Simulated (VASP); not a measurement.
# MnZn (Pm-3m) in VASP: single point with PBEsol

Aim: the single point of MnZn with PBEsol.

All numbers are computed with VASP 6.6.1; they aren't measurements. Logs are shortened: lines on timing, memory, paths and dates and some standing lists are left out, and cuts for length are marked.

### Step 1. The cell of the first run

It takes space group Pm-3m (No. 221, cubic). Conventional cell: a = 2.937 Å, b = 2.937 Å, c = 2.937 Å, α = 90.00°, β = 90.00°, γ = 90.00°. Mn (site symmetry m-3m) has 8 Zn at 2.54 Å and 6 Mn at 2.94 Å within 3.4 Å. Within 3.4 Å of Zn (site symmetry m-3m) lie 8 Mn at 2.54 Å and 6 Zn at 2.94 Å.

### Step 2. Single point, PBEsol, collinear spin, ferromagnetic start

Input file INCAR:

```
SYSTEM = MnZn
PREC = Accurate
ENCUT = 680
EDIFF = 1E-6
ISMEAR = 0
SIGMA = 0.1
LREAL = .FALSE.
LASPH = .TRUE.
NELM = 200
ALGO = Normal
ISIF = 2
LWAVE = .FALSE.
LCHARG = .FALSE.
ISPIN = 2
MAGMOM = 3.01 0
LORBIT = 11
LMAXMIX = 4
GGA = PS
NBANDS = 24
GGA_COMPAT = .FALSE.
```

Input file KPOINTS:

```
Automatic mesh
0
G
  14 14 14
  0 0 0
```

Input file POSCAR:

```
MnZn
1.0
    2.9366985223      0.0000000000      0.0000000000
    0.0000000000      2.9366985223      0.0000000000
    0.0000000000      0.0000000000      2.9366985223
Mn Zn
1 1
Direct
    0.0000000000      0.0000000000      0.0000000000
    0.5000000000      0.5000000000      0.5000000000
```

Potentials or basis: VASP PAW PBE potentials, release 64 (Mn_sv, Zn).

On the command line:

```bash
$ cat potpaw_PBE.64/Mn_sv/POTCAR potpaw_PBE.64/Zn/POTCAR > POTCAR
$ mpirun -np 1 vasp_std > vasp.out
```

OUTCAR:

```text
SYSTEM = MnZn
   PREC = Accurate
   ENCUT = 680
   EDIFF = 1E-6
   ISMEAR = 0
   LREAL = .FALSE.
   LASPH = .TRUE.
   NELM = 200
   ISIF = 2
   ISPIN = 2
   LORBIT = 11
   GGA = PS

 ion  position               nearest neighbor table
   1  0.000  0.000  0.000-   2 2.54   2 2.54   2 2.54   2 2.54   2 2.54   2 2.54   2 2.54   2 2.54

   2  0.500  0.500  0.500-   1 2.54   1 2.54   1 2.54   1 2.54   1 2.54   1 2.54   1 2.54   1 2.54

  LATTYP: Found a simple cubic cell.
 ALAT       =     2.9366985223

  Lattice vectors:

 A1 = (   2.9366985223,   0.0000000000,   0.0000000000)
 A2 = (   0.0000000000,   2.9366985223,   0.0000000000)
 A3 = (   0.0000000000,   0.0000000000,   2.9366985223)

Analysis of symmetry for initial positions (statically):
=====================================================================
 Subroutine PRICEL returns:
 Original cell was already a primitive cell.

 Routine SETGRP: Setting up the symmetry group for a
 simple cubic supercell.

 Subroutine GETGRP returns: Found 48 space group operations
 (whereof 48 operations were pure point group operations)
 out of a pool of 48 trial point group operations.

The static configuration has the point symmetry O_h .

Analysis of symmetry for dynamics (positions and initial velocities):
=====================================================================
 Subroutine PRICEL returns:
 Original cell was already a primitive cell.

 Routine SETGRP: Setting up the symmetry group for a
 simple cubic supercell.

 Subroutine GETGRP returns: Found 48 space group operations
 (whereof 48 operations were pure point group operations)
 out of a pool of 48 trial point group operations.

The dynamic configuration has the point symmetry O_h .

Analysis of structural, dynamic, and magnetic symmetry:
=====================================================================
 Subroutine PRICEL returns:
 Original cell was already a primitive cell.

 Routine SETGRP: Setting up the symmetry group for a
 simple cubic supercell.

 Subroutine GETGRP returns: Found 48 space group operations
 (whereof 48 operations were pure point group operations)
 out of a pool of 48 trial point group operations.

The overall configuration has the point symmetry O_h .

 Subroutine INISYM returns: Found 48 space group operations
 (whereof 48 operations are pure point group operations),
 and found     1 'primitive' translations

----------------------------------------------------------------------------------------

                                     Primitive cell

  volume of cell :      25.3267
[... 107 lines left out ...]
   IMIX   =      4    mixing-type and parameters
     AMIX     =   0.40;   BMIX     =  1.00
     AMIX_MAG =   1.60;   BMIX_MAG =  1.00
  volume/ion in A,a.u.               =      12.66        85.46
  Fermi-wavevector in a.u.,A,eV,Ry     =   1.672387  3.160353 38.053828  2.796877
  Thomas-Fermi vector in A             =   2.757543
   LORBIT       =     11    0 simple, 1 ext, 2 COOP (PROOUT), +10 PAW based schemes
   GGA     = PS    functional components
   LHFCALC =     F    Hartree Fock is set to
   AEXX    =    0.0000 exact exchange contribution
   IVDW    =     0    specifies the selected vdW correction
   LEPSILON=     F    determine dielectric tensor
   LRPA    =     F    only Hartree local field effects (RPA)
 spin polarized calculation
 Gauss-broadening in eV      SIGMA  =   0.10
  energy-cutoff  :      680.00
  volume of cell :       25.33
 maximum number of plane-waves:      1064
 NGX is ok and might be reduce to    28
   NGX = 13   NGY = 13   NGZ = 13

 number of electron      27.0000007 magnetization       2.7749283

 Free energy of the ion-electron system (eV)
  ---------------------------------------------------
  ext. energy  EPLUGINS =         0.00000000
  ---------------------------------------------------
  free energy    TOTEN  =       -11.15463991 eV

  energy without entropy =      -11.14922656  energy(sigma->0) =      -11.15193323

 E-fermi :   7.7163     XC(G=0): -12.9681

 val. band max:        7.7077702337   @ k =   0.5000   0.1429   0.1429
 cond. band min:       7.7165794247   @ k =   0.5000   0.4286   0.1429
 fundamental gap:      0.0088091910
 Fermi energy:         7.7162825825

 spin component 1

 k-point     1 :       0.0000    0.0000    0.0000
  band No.  band energies     occupation
      1     -72.4373      1.00000
      2     -41.2763      1.00000
      3     -41.2763      1.00000
      4     -41.2763      1.00000
      5      -2.2777      1.00000
      6      -0.0387      1.00000
[... 637 lines left out ...]
     23      27.3552      0.00000
     24      29.7161      0.00000

 [... further k-points ...]

 spin component 2

 k-point     1 :       0.0000    0.0000    0.0000
  band No.  band energies     occupation
      1     -69.4521      1.00000
      2     -38.3464      1.00000
      3     -38.3464      1.00000
      4     -38.3464      1.00000
      5      -2.0653      1.00000
      6      -0.0071      1.00000
[... 637 lines left out ...]
     23      27.5939      0.00000
     24      30.2040      0.00000

 [... further k-points ...]
[... 5 lines left out ...]
  --------------------------------------------------------------------------------------
  -------------------------------------------------------------------------------------
  Total        0.0023630      0.0023630      0.0023630      0.0000000     -0.0000000      0.0000000
  in kB        0.1494830      0.1494830      0.1494830      0.0000000     -0.0000000      0.0000000
  external PRESSURE =       0.1494830 kB  Pullay stress =       0.0000000 kB

 VOLUME and BASIS-vectors are now :
 -----------------------------------------------------------------------------
  energy-cutoff  :      680.00
  volume of cell :       25.33
      direct lattice vectors                 reciprocal lattice vectors
     2.936698522  0.000000000  0.000000000     0.340518440  0.000000000  0.000000000
     0.000000000  2.936698522  0.000000000     0.000000000  0.340518440  0.000000000
     0.000000000  0.000000000  2.936698522     0.000000000  0.000000000  0.340518440

 POSITION                                       TOTAL-FORCE (eV/Angst)
 -----------------------------------------------------------------------------------
      0.00000      0.00000      0.00000         0.000000      0.000000      0.000000
      1.46835      1.46835      1.46835         0.000000      0.000000      0.000000
 -----------------------------------------------------------------------------------
    total drift:                               -0.000000      0.000000      0.000000

  FREE ENERGIE OF THE ION-ELECTRON SYSTEM (eV)
  ---------------------------------------------------
  free  energy   TOTEN  =       -11.1546399081 eV

  energy  without entropy=      -11.1492265587  energy(sigma->0) =      -11.15193323

 total charge

# of ion       s       p       d       tot
------------------------------------------
    1        2.175   6.040   4.721  12.935
    2        0.650   0.617   9.732  10.999
--------------------------------------------------
tot          2.825   6.656  14.453  23.934

 magnetization (x)

# of ion       s       p       d       tot
------------------------------------------
    1        0.009   0.005   2.650   2.664
    2       -0.040  -0.051   0.039  -0.052
--------------------------------------------------
tot         -0.031  -0.046   2.689   2.612
```

OSZICAR:

```text
N       E                     dE             d eps       ncg     rms          rms(c)
DAV:   1     0.312000445330E+03    0.31200E+03   -0.15468E+04 12984   0.207E+03
DAV:   2     0.904322965702E+01   -0.30296E+03   -0.28785E+03 11576   0.502E+02
DAV:   3    -0.112638504867E+02   -0.20307E+02   -0.19971E+02 14712   0.144E+02
DAV:   4    -0.124091081347E+02   -0.11453E+01   -0.11407E+01 17000   0.278E+01
DAV:   5    -0.124181861574E+02   -0.90780E-02   -0.90773E-02 14624   0.270E+00    0.129E+01
DAV:   6    -0.118541531523E+02    0.56403E+00   -0.13728E+01 14256   0.536E+01    0.149E+01
DAV:   7    -0.111703175233E+02    0.68384E+00   -0.51327E+00 13784   0.369E+01    0.478E+00
DAV:   8    -0.111603848871E+02    0.99326E-02   -0.14382E-01 14408   0.471E+00    0.182E+00
DAV:   9    -0.111556290944E+02    0.47558E-02   -0.26402E-02 19552   0.136E+00    0.639E-01
DAV:  10    -0.111545422544E+02    0.10868E-02   -0.33159E-03 16552   0.117E+00    0.188E-01
DAV:  11    -0.111546434308E+02   -0.10118E-03   -0.73356E-04 17264   0.242E-01    0.634E-02
DAV:  12    -0.111546425594E+02    0.87148E-06   -0.53787E-05 14664   0.751E-02    0.410E-02
DAV:  13    -0.111546408177E+02    0.17417E-05   -0.34768E-06 12368   0.256E-02    0.255E-02
DAV:  14    -0.111546399081E+02    0.90959E-06   -0.28619E-06  9144   0.185E-02
   1 F= -.11154640E+02 E0= -.11151933E+02  d E =-.541335E-02  mag=     2.7750
```

stdout:

```text
POSCAR found type information on POSCAR MnZn
 POSCAR found :  2 types and       2 ions
 scaLAPACK will be used
 -----------------------------------------------------------------------------
|                                                                             |
|                                                                             |
|     You enforced a specific xc type in the INCAR file but a different       |
|     I HOPE YOU KNOW WHAT YOU ARE DOING!                                     |
|                                                                             |
 -----------------------------------------------------------------------------

 LDA part: xc-table for (Slater+PW92), standard interpolation
 POSCAR, INCAR and KPOINTS ok, starting setup
 FFT: planning ... GRIDC
 FFT: planning ... GRID_SOFT
 FFT: planning ... GRID
 WAVECAR not read
 entering main loop
```

Wall time 2.9 min (1 thread of Intel Xeon Platinum 8259CL at 2.50GHz (Skylake/Cascade Lake), shared host); peak memory 0.3 GiB.

What came out:

* Free energy: -11.1546 eV
* Pressure: 0.0 GPa
* Net moment: 2.77 μB per cell
* Site moments: Mn +2.66; Zn -0.05 μB
* Valence electrons inside the program's atomic spheres: Mn 12.94; Zn 11.00

Levels at points of the mesh, in eV from the Fermi level:
Spin up:
| k point | band 11 | band 12 | band 13 | band 14 | band 15 | band 16 | band 17 | band 18 | band 19 | band 20 |
| --- | --- | --- | --- | --- | --- | --- | --- | --- | --- | --- |
| (0.00, 0.00, 0.00) | -2.54 | -2.54 | -1.07 | -1.07 | -1.07 | 6.78 | 6.78 | 6.78 | 12.52 | 12.52 |
| (0.50, 0.00, 0.00) | -4.91 | -2.67 | -2.09 | -2.09 | -1.16 | 0.23 | 12.57 | 12.57 | 13.10 | 13.69 |
| (0.50, 0.50, 0.00) | -2.20 | -1.49 | -1.49 | -1.42 | -1.42 | -0.40 | 3.63 | 4.45 | 13.67 | 15.71 |
| (0.50, 0.50, 0.50) | -3.91 | -3.91 | -0.36 | -0.36 | 3.74 | 5.22 | 5.22 | 5.22 | 6.16 | 6.16 |
Spin down:
```tsv
k point	band 10	band 11	band 12	band 13	band 14	band 15
(0.00, 0.00, 0.00)	-6.98	-0.68	-0.68	1.80	1.80	1.80
(0.50, 0.00, 0.00)	-5.09	-4.84	-0.68	0.43	0.43	1.75
(0.50, 0.50, 0.00)	-3.49	-1.29	-1.29	-0.44	1.25	1.25
(0.50, 0.50, 0.50)	-2.32	-2.32	-2.32	2.12	2.12	3.65
```

Caveat: the PAW data sets were made with another functional, which shifts forces and pressure a little.
